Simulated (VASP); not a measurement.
# LiB16P16 (a cell with a defect) in VASP: further runs, part 3 of 3

VASP 6.6.1. The steps go on from the part before.

## 4. Single point, PBE

Contents of INCAR:

```
SYSTEM = LiB16P16
PREC = Accurate
ENCUT = 520
EDIFF = 1E-6
ISMEAR = 0
SIGMA = 0.02
LREAL = Auto
LASPH = .TRUE.
NELM = 100
ALGO = Fast
ISIF = 2
LWAVE = .FALSE.
LCHARG = .FALSE.
GGA = PE
NBANDS = 88
```

Contents of KPOINTS:

```
Automatic mesh
0
Gamma
  2 2 2
  0.5 0.5 0.5
```

Contents of POSCAR:

```
LiB16P16
1.0
   -4.7996152734      2.7710591701     -5.3056159553
    4.7996152734     -2.7710591701     -5.3056159553
   -3.1997435155     -5.5421183402      5.3056159553
B P Li
16 16 1
Direct
    0.1665191855      0.8322500754      0.5007145540
    0.6658051654      0.3315359997      0.4992864582
    0.2919061862      0.4611584527      0.2524929763
    0.7918332994      0.9591469439      0.2499394466
    0.4182146631      0.0820460203      0.0000005774
    0.9168201613      0.5837844224      0.0000004941
    0.0394135900      0.2086658884      0.7475080127
    0.5418943189      0.7092078893      0.7500616085
    0.5746062294      0.9131062189      0.4921709232
    0.0824357498      0.4209357028      0.5078299359
    0.7075849479      0.5398584932      0.2503277348
    0.2177938540      0.0435968224      0.2591886701
    0.8278251683      0.1758765871      0.0000001975
    0.3361206514      0.6574151547      1.0000004656
    0.4572576353      0.2895312760      0.7496732136
    0.9586054478      0.7844088187      0.7408122516
    0.9786348701      0.6443665793      0.4974107450
    0.4812245984      0.1469562825      0.5025901850
    0.1077644214      0.2882508554      0.2656820590
    0.6043072460      0.7685613208      0.2491850869
    0.2436482514      0.8865919997      0.0000005107
    0.7262752806      0.3998931385      0.0000004019
    0.8420828309      0.0225692001      0.7343188131
    0.3551225306      0.5193767228      0.7508157818
    0.3950645706      0.7298440047      0.5005974627
    0.8944676068      0.2292470479      0.4994035421
    0.5193541394      0.3520188929      0.2502266794
    0.0217066027      0.8530644802      0.2515776539
    0.6462101164      0.9802072645      0.0000005666
    0.1439144009      0.4765410551      1.0000004546
    0.2691279144      0.1017927057      0.7497742757
    0.7701294321      0.6014872774      0.7484232805
    1.0010670595      1.0010920844      0.0000006594
```

Potentials or basis: VASP PAW PBE potentials, release 64 (B, P, Li_sv).

Command:

```sh
> cat potpaw_PBE.64/B/POTCAR potpaw_PBE.64/P/POTCAR potpaw_PBE.64/Li_sv/POTCAR > POTCAR
> mpirun -np 1 vasp_std > vasp.out
```

OUTCAR:

```text
SYSTEM = LiB16P16
   PREC = Accurate
   ENCUT = 520
   EDIFF = 1E-6
   ISMEAR = 0
   LREAL = Auto
   LASPH = .TRUE.
   NELM = 100
   ISIF = 2
   GGA = PE

 ion  position               nearest neighbor table
   1  0.167  0.832  0.501-  25 1.95  31 1.96  28 1.96  17 1.98
   2  0.666  0.332  0.499-  26 1.95  27 1.96  32 1.96  18 1.98
   3  0.292  0.461  0.252-  25 1.95  30 1.96  19 1.97  27 1.97
   4  0.792  0.959  0.250-  26 1.96  29 1.96  28 1.97  20 2.00
   5  0.418  0.082  0.000-  29 1.95  27 1.96  31 1.96  21 1.97
   6  0.917  0.584  0.000-  30 1.96  28 1.96  32 1.96  22 1.99
   7  0.039  0.209  0.748-  26 1.95  30 1.96  23 1.97  31 1.97
   8  0.542  0.709  0.750-  25 1.96  29 1.96  32 1.97  24 2.00
   9  0.575  0.913  0.492-  23 1.92  18 1.94  20 1.95  25 1.97
  10  0.082  0.421  0.508-  19 1.92  17 1.94  24 1.95  26 1.97
  11  0.708  0.540  0.250-  22 1.95  17 1.95  20 1.96  27 1.99
  12  0.218  0.044  0.259-  18 1.91  33 1.92  28 2.01  21 2.06  19 2.08
  13  0.828  0.176  0.000-  22 1.92  33 1.93  29 2.00  23 2.05  19 2.05
  14  0.336  0.657  0.000-  21 1.92  20 1.94  24 1.94  30 1.98
  15  0.457  0.290  0.750-  22 1.95  18 1.95  24 1.96  31 1.99
  16  0.959  0.784  0.741-  17 1.91  33 1.92  32 2.01  21 2.06  23 2.08
  17  0.979  0.644  0.497-  16 1.91  10 1.94  11 1.95   1 1.98
  18  0.481  0.147  0.503-  12 1.91   9 1.94  15 1.95   2 1.98
  19  0.108  0.288  0.266-  10 1.92   3 1.97  13 2.05  12 2.08  33 2.09
  20  0.604  0.769  0.249-  14 1.94   9 1.95  11 1.96   4 2.00
  21  0.244  0.887  0.000-  14 1.92   5 1.97  12 2.06  16 2.06  33 2.09
  22  0.726  0.400  0.000-  13 1.92  15 1.95  11 1.95   6 1.99
  23  0.842  0.023  0.734-   9 1.92   7 1.97  13 2.05  16 2.08  33 2.09
  24  0.355  0.519  0.751-  14 1.94  10 1.95  15 1.96   8 2.00
  25  0.395  0.730  0.501-   3 1.95   1 1.95   8 1.96   9 1.97
  26  0.894  0.229  0.499-   7 1.95   2 1.95   4 1.96  10 1.97
  27  0.519  0.352  0.250-   2 1.96   5 1.96   3 1.97  11 1.99
  28  0.022  0.853  0.252-   1 1.96   6 1.96   4 1.97  12 2.01  33 2.74
  29  0.646  0.980  0.000-   5 1.95   4 1.96   8 1.96  13 2.00  33 2.72
  30  0.144  0.477  0.000-   7 1.96   3 1.96   6 1.96  14 1.98
  31  0.269  0.102  0.750-   1 1.96   5 1.96   7 1.97  15 1.99
  32  0.770  0.601  0.748-   2 1.96   6 1.96   8 1.97  16 2.01  33 2.74
  33  0.001  0.001  0.000-  12 1.92  16 1.92  13 1.93  19 2.09  23 2.09  21 2.09  29 2.72  28 2.74
                            32 2.74

  LATTYP: Found a face centered orthorhombic cell.
[... 209 lines left out ...]
 Gauss-broadening in eV      SIGMA  =   0.02
  energy-cutoff  :      520.00
  volume of cell :      376.35
 maximum number of plane-waves:     10130
 NGX is ok and might be reduce to    60
   NGX = 29   NGY = 29   NGZ = 31

 number of electron     131.0000002 magnetization

 Free energy of the ion-electron system (eV)
  ---------------------------------------------------
  ext. energy  EPLUGINS =         0.00000000
  ---------------------------------------------------
  free energy    TOTEN  =      -205.23432989 eV

  energy without entropy =     -205.23418018  energy(sigma->0) =     -205.23425504

 E-fermi :   9.2402     XC(G=0): -10.9582

 val. band max:        9.2020894433   @ k =  -0.2500  -0.2500   0.2500
 cond. band min:       9.2782920211   @ k =   0.2500   0.2500   0.2500
 fundamental gap:      0.0762025778
 Fermi energy:         9.2401907322

 k-point     1 :       0.2500    0.2500    0.2500
  band No.  band energies     occupation
      1     -38.5468      2.00000
      2      -6.9946      2.00000
      3      -6.9068      2.00000
      4      -6.7872      2.00000
      5      -6.6123      2.00000
      6      -5.0048      2.00000
[... 229 lines left out ...]
     76      10.9870      0.00000
     77      11.2168      0.00000
 [bands above 77 left out]

------------------------ aborting loop because EDIFF is reached ----------------------------------------

  FORCE on cell =-STRESS in cart. coord.  units (eV):
  Direction    XX          YY          ZZ          XY          YZ          ZX
  --------------------------------------------------------------------------------------
  -------------------------------------------------------------------------------------
  Total       11.3619374     13.8399709     -2.5937519      2.1460400      0.0056952     -0.0098644
  in kB       48.3700135     58.9194921    -11.0421145      9.1361164      0.0242455     -0.0419946
  external PRESSURE =      32.0824637 kB  Pullay stress =       0.0000000 kB

 VOLUME and BASIS-vectors are now :
 -----------------------------------------------------------------------------
  energy-cutoff  :      520.00
  volume of cell :      376.35
      direct lattice vectors                 reciprocal lattice vectors
    -4.799615273  2.771059170 -5.305615955    -0.117196893 -0.022554553 -0.094239765
     4.799615273 -2.771059170 -5.305615955     0.039065631 -0.112772763 -0.094239765
    -3.199743515 -5.542118340  5.305615955    -0.078131262 -0.135327316  0.000000000

 POSITION                                       TOTAL-FORCE (eV/Angst)
 -----------------------------------------------------------------------------------
      1.59309     -4.61980     -2.64249        -0.015906     -0.001848     -0.042230
     -3.20195     -1.84083     -2.64249        -0.006353      0.014699     -0.042230
      0.00443     -1.86835     -2.65584         0.003637     -0.001658     -0.066906
      0.00330     -1.84883     -7.96395         0.001125     -0.005071     -0.025010
     -1.61348      0.93154     -2.65419         0.011957     -0.006904     -0.066150
     -1.59845      0.92286     -7.96163        -0.002134      0.001232     -0.030212
[... 25 lines left out ...]
     -3.20418     -3.68053     -3.30643        -0.000277      0.005349     -0.028663
      0.00012     -0.00007     -0.01145         0.004606     -0.002659      1.782101
 -----------------------------------------------------------------------------------
    total drift:                                0.008532      0.012555      0.011839

  FREE ENERGIE OF THE ION-ELECTRON SYSTEM (eV)
  ---------------------------------------------------
  free  energy   TOTEN  =      -205.2343298938 eV

  energy  without entropy=     -205.2341801831  energy(sigma->0) =     -205.23425504
```

stdout:

```text
POSCAR found type information on POSCAR B P Li
 POSCAR found :  3 types and      33 ions
 scaLAPACK will be used
 LDA part: xc-table for (Slater+PW92), standard interpolation
 POSCAR, INCAR and KPOINTS ok, starting setup
 FFT: planning ... GRIDC
 FFT: planning ... GRID_SOFT
 FFT: planning ... GRID
 WAVECAR not read
 entering main loop
WARNING in EDDRMM: call to ZHEGV failed, returncode =   8  4     29
```

Wall time 3 min (1 thread of Intel Xeon 6975P-C (Granite Rapids), shared host); peak memory 0.52 GiB.

Results:

```
Free energy            : -205.2343 eV
Largest force          : 1.782 eV/Å
Band gap on the k mesh : none (metal or under the smearing width)
```

Forces on the atoms (eV/Å):
```
B   -0.016 -0.002 -0.042
B   -0.006  0.015 -0.042
B    0.004 -0.002 -0.067
B    0.001 -0.005 -0.025
B    0.012 -0.007 -0.066
B   -0.002  0.001 -0.030
B    0.003 -0.002 -0.067
B    0.005  0.002 -0.025
B   -0.069 -0.041 -0.056
B    0.001  0.080 -0.056
B    0.010 -0.002 -0.031
B   -0.071 -0.037 -0.113
B    0.052 -0.030 -0.114
B    0.066 -0.038 -0.058
B    0.007 -0.008 -0.031
B   -0.003  0.080 -0.113
P   -0.008  0.039 -0.035
P   -0.038 -0.012 -0.035
P   -0.004  0.101 -0.137
P    0.019 -0.017 -0.014
P    0.087 -0.050 -0.132
P    0.015 -0.009 -0.029
P   -0.090 -0.047 -0.137
P    0.024 -0.008 -0.014
P   -0.016 -0.002 -0.051
P   -0.006  0.014 -0.051
P    0.004 -0.005 -0.037
P   -0.005 -0.002 -0.029
P    0.005 -0.003 -0.031
P    0.007 -0.004 -0.051
P    0.006 -0.001 -0.037
P    0.000  0.005 -0.029
Li   0.005 -0.003  1.782
```

Levels at points of the mesh, in eV from the Fermi level:
| k point | band 64 | band 65 | band 66 | band 67 | band 68 | band 69 |
| --- | --- | --- | --- | --- | --- | --- |
| (0.25, 0.25, 0.25) | -3.26 | -3.21 | -0.15 | 0.04 | 0.18 | 0.35 |

Caveat: the k mesh is coarse (spacing up to 0.49 Å⁻¹), so the values aren't converged; the cutoff is under 1.25 times the usual one of these potentials, so pressure, stress and relaxed cells hold a basis-set (Pulay) error.

## 5. Single point, PBE

Contents of INCAR:

```
  ALGO = Fast
  EDIFF = 1E-6
  ENCUT = 520
  GGA = PE
  ISIF = 2
  ISMEAR = 0
  LASPH = True
  LCHARG = False
  LREAL = Auto
  LWAVE = False
  NBANDS = 88
  NELM = 100
  PREC = Accurate
  SIGMA = 0.02
```

KPOINTS is that of step 4.

Contents of POSCAR:

```
LiB16P16
1.0
   -4.7996152734      2.7710591701     -5.3056159553
    4.7996152734     -2.7710591701     -5.3056159553
   -3.1997435155     -5.5421183402      5.3056159553
B P Li
16 16 1
Direct
    0.1664369181      0.8327043664      0.5004327420
    0.6660040832      0.3322715038      0.4995672331
    0.2917916339      0.4610021212      0.2526028211
    0.7926042134      0.9598018262      0.2498329045
    0.4183448833      0.0815222990      0.0000000561
    0.9173970389      0.5844434791      0.0000000028
    0.0391888523      0.2083992898      0.7473974050
    0.5427712883      0.7099688874      0.7501670489
    0.5724018877      0.9126500895      0.4895453208
    0.0828564912      0.4231047716      0.5104546148
    0.7084857477      0.5402888972      0.2504234554
    0.2152878012      0.0421769842      0.2577946246
    0.8272255841      0.1740780490     -0.0000002767
    0.3378380366      0.6556492424      1.0000000006
    0.4580621987      0.2898655287      0.7495765463
    0.9574928403      0.7843823870      0.7422052465
    0.9790292228      0.6459216354      0.4987080147
    0.4803210890      0.1472136944      0.5012919483
    0.1065264639      0.2902521495      0.2698336922
    0.6054424107      0.7687823308      0.2489898865
    0.2448134453      0.8821425017      0.0000000855
    0.7273131958      0.3998529552     -0.0000000537
    0.8366927120      0.0204185180      0.7301663086
    0.3564523954      0.5197924206      0.7510099694
    0.3948080002      0.7300196290      0.5002584882
    0.8945496493      0.2297612532      0.4997417614
    0.5198910425      0.3523062329      0.2502708059
    0.0220818644      0.8536794406      0.2512733986
    0.6469933785      0.9806280926      0.0000000841
    0.1441423385      0.4764774610      1.0000000670
    0.2696202744      0.1020354698      0.7497292831
    0.7708083486      0.6024060391      0.7487264813
    1.0425455272      1.0422214570      0.0000001836
```

Command:

```sh
> cat potpaw_PBE.64/B/POTCAR potpaw_PBE.64/P/POTCAR potpaw_PBE.64/Li_sv/POTCAR > POTCAR
> mpirun -np 1 vasp_std > vasp.out
```

Run time: 2.6 min. Hardware: 1 thread of Intel Xeon 6975P-C (Granite Rapids), shared host; peak memory 0.52 GiB.

It converged, with:

* Free energy: -204.7775 eV
* Largest force: 0.046 eV/Å
* Band gap on the k mesh: none (metal or under the smearing width)

Forces on the atoms (eV/Å):
```
B    0.000 -0.002  0.000
B    0.001  0.001  0.000
B    0.001 -0.002 -0.003
B   -0.001 -0.001 -0.003
B   -0.001  0.000 -0.002
B    0.000  0.000 -0.003
B    0.003  0.000 -0.003
B    0.000  0.001 -0.003
B    0.000 -0.002 -0.002
B    0.001  0.001 -0.002
B    0.000  0.001 -0.003
B   -0.029 -0.015  0.009
B    0.025 -0.014  0.004
B    0.000  0.000 -0.005
B   -0.001 -0.001 -0.003
B   -0.002  0.033  0.009
P   -0.004 -0.003  0.003
P    0.001  0.005  0.003
P    0.007 -0.046 -0.003
P    0.002 -0.003  0.005
P   -0.033  0.019 -0.001
P   -0.005  0.003  0.003
P    0.043  0.017 -0.003
P    0.004  0.000  0.005
P   -0.002  0.003  0.001
P   -0.004  0.000  0.001
P   -0.001 -0.003  0.003
P    0.002 -0.001 -0.002
P   -0.002  0.001 -0.001
P    0.000  0.000  0.003
P    0.002  0.003  0.003
P    0.002 -0.002 -0.002
Li  -0.009  0.005 -0.009
```

Levels at points of the mesh, in eV from the Fermi level:
| k point | band 63 | band 64 | band 65 | band 66 | band 67 | band 68 | band 69 | band 70 |
| --- | --- | --- | --- | --- | --- | --- | --- | --- |
| (0.25, 0.25, 0.25) | -3.33 | -3.26 | -3.18 | -0.17 | 0.04 | 0.18 | 0.34 | 0.68 |

Caveat: the k mesh is coarse (spacing up to 0.49 Å⁻¹), so the values aren't converged; the cutoff is under 1.25 times the usual one of these potentials, so pressure, stress and relaxed cells hold a basis-set (Pulay) error.
